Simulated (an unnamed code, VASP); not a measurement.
# Cross-check of TaC between VASP and the unnamed code, part 2 of 2

One calculation is typed for both programs; each brings its own data sets. How far apart do they land? The cell is taken from a series of runs on this material, whose earlier steps may have relaxed, scaled, displaced or heated it; both programs get it as it stands.

VASP 6.6.1 and the unnamed code.

So far: Set-up; VASP: zone-centre phonons, PBEsol.

## 3. The unnamed code: zone-centre phonons, PBEsol

Level of this step: the unnamed code beside VASP: Kohn-Sham DFT, plane waves, PBEsol (unnamed code).

The unnamed code runs on its PAW soft_1 files.

The same cell, functional, mesh and smearing now go to the unnamed code, which takes its cutoff from its data sets.

The input, input.yaml:

```yaml
crystal:
  lattice:
    - [0.0, 2.2173661565, 2.2419590284]
    - [2.2173661565, 0.0, 2.2419590284]
    - [2.2173661565, 2.2173661565, 0.0]
  atoms:
    - { symbol: C, position: [0.5, 0.5, 0.5] }
    - { symbol: Ta, position: [0.0, 0.0, 0.0] }
kpoints:
  mp_grid: { grid: [16, 16, 16] }
hamiltonian:
  xc: pbesol
  pseudopotentials: { kind: paw, paw: { folder: soft_1 }, xc_functional: pbe }
scf:
  occupations: { method: methfessel_paxton, width: 0.2 }
output:
  eigenvalues: true
phonons:
  method: dfpt
```

On the command line:

```bash
> dft run input.yaml --threads 4 --pin off --max-ram 10240MiB --backend cpu --events-out ev --progress --plain --runs-dir out
```

Numbers of over 12 decimals in the logs are rounded to 6 here.

Output:

```text
zone centre: on kpoints.mp_grid the ground state, and the responses unless they are solved on pairs of k-points, stand on 621 of the mesh's 4096 k-points, reduced under 8 symmetry operations, with k and −k counted as one. Each operation leaves every solved displacement unchanged or reverses it
Engine: dft, x86_64-unknown-linux-gnu
Pseudopotentials: kind: paw
Pseudopotential: C, paw, valence charge 4, recommended cutoff 420 eV (normal), soft_1/C.paw
Pseudopotential: Ta, paw, valence charge 13, recommended cutoff 420 eV (normal), soft_1/Ta.paw
Functional definition: PBEsol
  exchange = pbesol_x
  correlation = pbesol_c
Crystal: 2 atoms, lattice volume = 22.046 Å³
Basis set: ecut = 420 eV, 411 PW (Γ), exchange–correlation on 48×48×48 points (8 copies of the dense FFT grid, shifted against one another)
Bands: 13, of which v1, the nominal top of the filled ones, is band 9 counted from 1 (8 counted from 0)
Symmetry: 16 space group operations
k-points: 621 of 4096 (irreducible under 8 space group operations)
Non-local potential: C, projectors of the file, l = 0: 2, l = 1: 2, l = 2: 1
Non-local potential: Ta, projectors of the file, l = 0: 3, l = 1: 2, l = 2: 2, l = 3: 1
PAW form: soft (Blöchl's): semilocal exchange-correlation on the pseudo side does not see the compensation charge
PAW frozen core: C, regenerated for the run's functional, and the local potential with it (the file was generated under x = pbe(κ = 0.804, μ = 0.219515), c = pbe(β = 0.066725))
PAW frozen core: Ta, regenerated for the run's functional, and the local potential with it (the file was generated under x = pbe(κ = 0.804, μ = 0.219515), c = pbe(β = 0.066725))
PAW one-centre angular grid: C, 110 points (default); XC on 64 Gauss nodes
PAW one-centre angular grid: Ta, 590 points (default); XC on 64 Gauss nodes
Initial density: superposition of atomic densities (chi_scale 0.1, normalization cell, long waves kept (reshape's long-wave potential 0.00 eV rms))
Initial wavefunctions: pseudopotential atomic-orbital guess
Functional: x = pbesol(κ = 0.804, μ = 0.123457), c = pbesol(β = 0.046)
SCF iter   1: F=—  HF=-10056.296236 eV  |F-HF|=—  |Δ(HF+E_count)|=         —  Δρ=1.02e-1  dr2=3.28e0  ethr=3.10e-3  ⟨swp⟩=5.0  Hψ=87340  notcnv=0  defer=1
automatic band count: the SCF goes on with 17 bands, as 13 were too few: they end inside the smearing window of the response
preconditioner: auto → none  [metal: Δε(μ)=0.020 eV  Ē_g=15.233 eV  σ=0.200 eV  W_gap=0.09  n_scr=8 (ndim 8)  ℏωp=23.7 eV  f_vac=0.000  D(μ)=0.63/eV (n_scr^D=0)  sad-step TF]
SCF iter   2: F=—  HF=-10055.944422 eV  |F-HF|=—  |Δ(HF+E_count)|=   3.52e-1  S|Δr|=    0.00e0  Δρ=7.72e-2  dr2=1.88e0  ethr=3.10e-3  ⟨swp⟩=1.2  Hψ=15686  notcnv=0  defer=177
SCF iter   3: F=—  HF=-10055.489138 eV  |F-HF|=—  |Δ(HF+E_count)|=   4.55e-1  S|Δr|=    0.00e0  Δρ=2.01e-2  dr2=1.23e-1  ethr=3.10e-3  ⟨swp⟩=2.0  Hψ=14645  notcnv=0  defer=177
SCF iter   4: F=—  HF=-10055.457311 eV  |F-HF|=—  |Δ(HF+E_count)|=   3.18e-2  S|Δr|=    0.00e0  Δρ=7.64e-4  dr2=8.57e-5  ethr=7.23e-4  ⟨swp⟩=1.1  Hψ=15192  notcnv=0  defer=1554
SCF iter   5: F=—  HF=-10055.457332 eV  |F-HF|=—  |Δ(HF+E_count)|=   2.13e-5  S|Δr|=    0.00e0  Δρ=9.29e-5  dr2=5.89e-7  ethr=5.04e-7  ⟨swp⟩=2.2  Hψ=12521  notcnv=0  defer=1601
SCF iter   6: F=—  HF=-10055.457333 eV  |F-HF|=—  |Δ(HF+E_count)|=   7.46e-7  S|Δr|=    0.00e0  Δρ=1.28e-5  dr2=2.16e-8  ethr=3.46e-9  ⟨swp⟩=2.3  Hψ=13581  notcnv=0  defer=1670
SCF iter   7: F=—  HF=-10055.457333 eV  |F-HF|=—  |Δ(HF+E_count)|=   2.05e-9  S|Δr|=    0.00e0  Δρ=2.27e-6  dr2=8.58e-10  ethr=1.27e-10  ⟨swp⟩=2.7  Hψ=13665  notcnv=0  defer=1670
SCF iter   8: F=-10055.457333 eV  HF=-10055.457333 eV  |F-HF|=3.64e-12  |Δ(HF+E_count)|=  4.91e-11  S|Δr|=    0.00e0  Δρ=2.04e-7  dr2=4.66e-12  ethr=1.00e-12  ⟨swp⟩=9.4  Hψ=56307  notcnv=0
SCF 1 converged in 8 iterations: F = -10055.457333 eV  dr2 = 4.66e-12
  greatest PAW one-centre occupation: 0.999 electrons in one spin orbital (limit 2), on the Ta atom at site 1 (counted from 0), in its partial waves of l = 0
DFPT response loops at Γ: preconditioner auto → Kerker (q_TF=auto, 2.613 Å⁻¹) (partly filled bands, converged f_vac=0.000); β = 1.00, the filter's whole step (`scf.mixing.beta` (0.50) is not read by the response loops under this deck's `scf.mixing.preconditioner`; to damp them name `kerker` or `kerker_dos`, under which they read `scf.mixing.beta`, and type it under 1.00, their step now; both keys bind the ground state too); Broyden in place of MSR1
SCF converged after 8 iterations
Stability not checked: this state was not tested for a lower state beside it, because cold or Methfessel-Paxton smearing, or corrected tetrahedra, fill the levels in a way that the test cannot read (fill_not_monotonic; see scf.lower_state_search)
Free energy (F): -10055.457333 eV
Harris-Foulkes:  -10055.457333 eV  (|F-HF|=3.64e-12)
Internal energy: -10055.460113 eV  (E = F + TS)
E sigma→0 (E₀):  -10055.458028 eV
Entropy (-TS):   0.002780 eV (1.390 meV/atom)
Fermi energy:    19.795612 eV
--- Per-component energies (eV) ---
  E_band       = -66.993199
  E_kinetic    = 480.125085
  E_local      = -546.226038  (includes V_loc(G=0)·N_el)
  E_nonlocal   = 14.962893
  E_hartree    = 194.964547
  E_xc         = -366.852041
  E_vxc        = -293.036892  (∫ρ·V_xc dr)
  E_paw        = -8277.384681  (= ΣΔE_a)
  E_vpaw       = -112.747441  (= ΣTr[D̂ρ^β])
  E_aug_tail   = 0.000121  (compensation charges beyond the density's cutoff)
  E_ewald      = -1555.284813
  E_core_change = 0.234813  (= ΣΔE_core)
  E_smearing   = 0.002780  (= −TS)
  E_closure    = 0.000000  (closes the sum)
  Σ components = -10055.457333   (vs F -10055.457333, Δ=0.00e0)
--- Band table (eV; the first three rows and the last of 621) ---
  k-point 0: bands = [... 5 lower, 18.3774, 18.5074, 18.5074, 19.3081, 19.3690, 19.3690, 20.3939, 20.5489, ... 4 higher]
  k-point 1: bands = [... 5 lower, 17.8652, 18.1730, 18.2618, 18.9513, 18.9937, 19.7068, 21.2432, 21.3893, ... 4 higher]
  k-point 2: bands = [... 5 lower, 16.8382, 17.3150, 17.3873, 19.1154, 19.1584, 20.1193, 22.5874, 22.7473, ... 4 higher]
  k-point 620: bands = [... 5 lower, 15.1291, 15.2384, 18.1217, 18.1217, 22.4477, 23.9479, 23.9479, 26.6170, ... 4 higher]
--- Phonons (Γ-DFPT): 4 representative perturbations + reference, on 621 of 4096 k-points (Σ response iterations 12) ---
  k mesh reduced under 8 symmetry operations, with k and −k counted as one. Each operation leaves every solved displacement unchanged or reverses it
  ASR residual: 1.437e-4 → 0.000e0 eV/Å²; symmetrization residual: 4.989e-7 eV/Å²
  ASR residual per site (eV/Å²): 1.44e-4 5.83e-5
  Γ frequencies (cm⁻¹): 0.00 0.00 0.00 527.33 570.08 570.08
  non-analytic LO–TO correction: not included (Born effective charges unavailable; polar crystals: no LO–TO splitting at Γ)
```

Elapsed: 54 s, on 4 threads of Intel Xeon at 2.50GHz (Skylake/Cascade Lake), shared host; peak memory 0.84 GiB.

The column dr2 measures how far the density is from self-consistency, as an energy; F and HF (Harris–Foulkes) agree once it is small.

## 4. Side by side

Known differences besides the potentials themselves: the data sets hold 17 valence electrons in the unnamed code (on its PAW soft_1 files) and 15 in VASP; the cutoff is 420 eV in the unnamed code and 600 eV in VASP; the unnamed code makes its cores anew for this functional, VASP keeps those of its PBE data sets. Total energies have different zeros and are not compared.

Both answers:

| quantity | unnamed code | VASP | difference |
| --- | --- | --- | --- |
| optical mode 1 (cm⁻¹) | 527.3 | 528.2 | -0.17 % |
| optical mode 2 to 3 (cm⁻¹) | 570.1 | 571.1 | -0.18 % |

Modes are paired by rising frequency, not by their patterns, so a pair may set unlike modes beside each other; they are those without the splitting of longitudinal modes.

## 5. What came out

| Item | Value |
| --- | --- |
| r.m.s. difference of the optical zone-centre modes, each program's sorted by frequency (zone-centre phonons, PBEsol) | 0.98 cm⁻¹ |

In words: The r.m.s. difference of the optical zone-centre modes, each program's sorted by frequency is 0.98 cm⁻¹ (zone-centre phonons, PBEsol). The data sets hold unlike numbers of valence electrons (17 in the unnamed code and 15 in VASP), so part of the differences may come from the potentials. How closely two codes agree says nothing of how well the functional describes the real material.

[Lines on the potential files, build, host, timing and source positions are cut from VASP's logs without a mark.]

[Logs are printed without paths, hosts, clocks, repeated set-up lines and the standing remarks that a program may print on its own settings, such as how far it seeks lower states.]

[Hosts, paths, dates, database ids (printed as entryN), source tags and the programs' standing remarks are cut or masked in the printed files.]

[VASP runs that did not converge can be left out without a line of their own.]
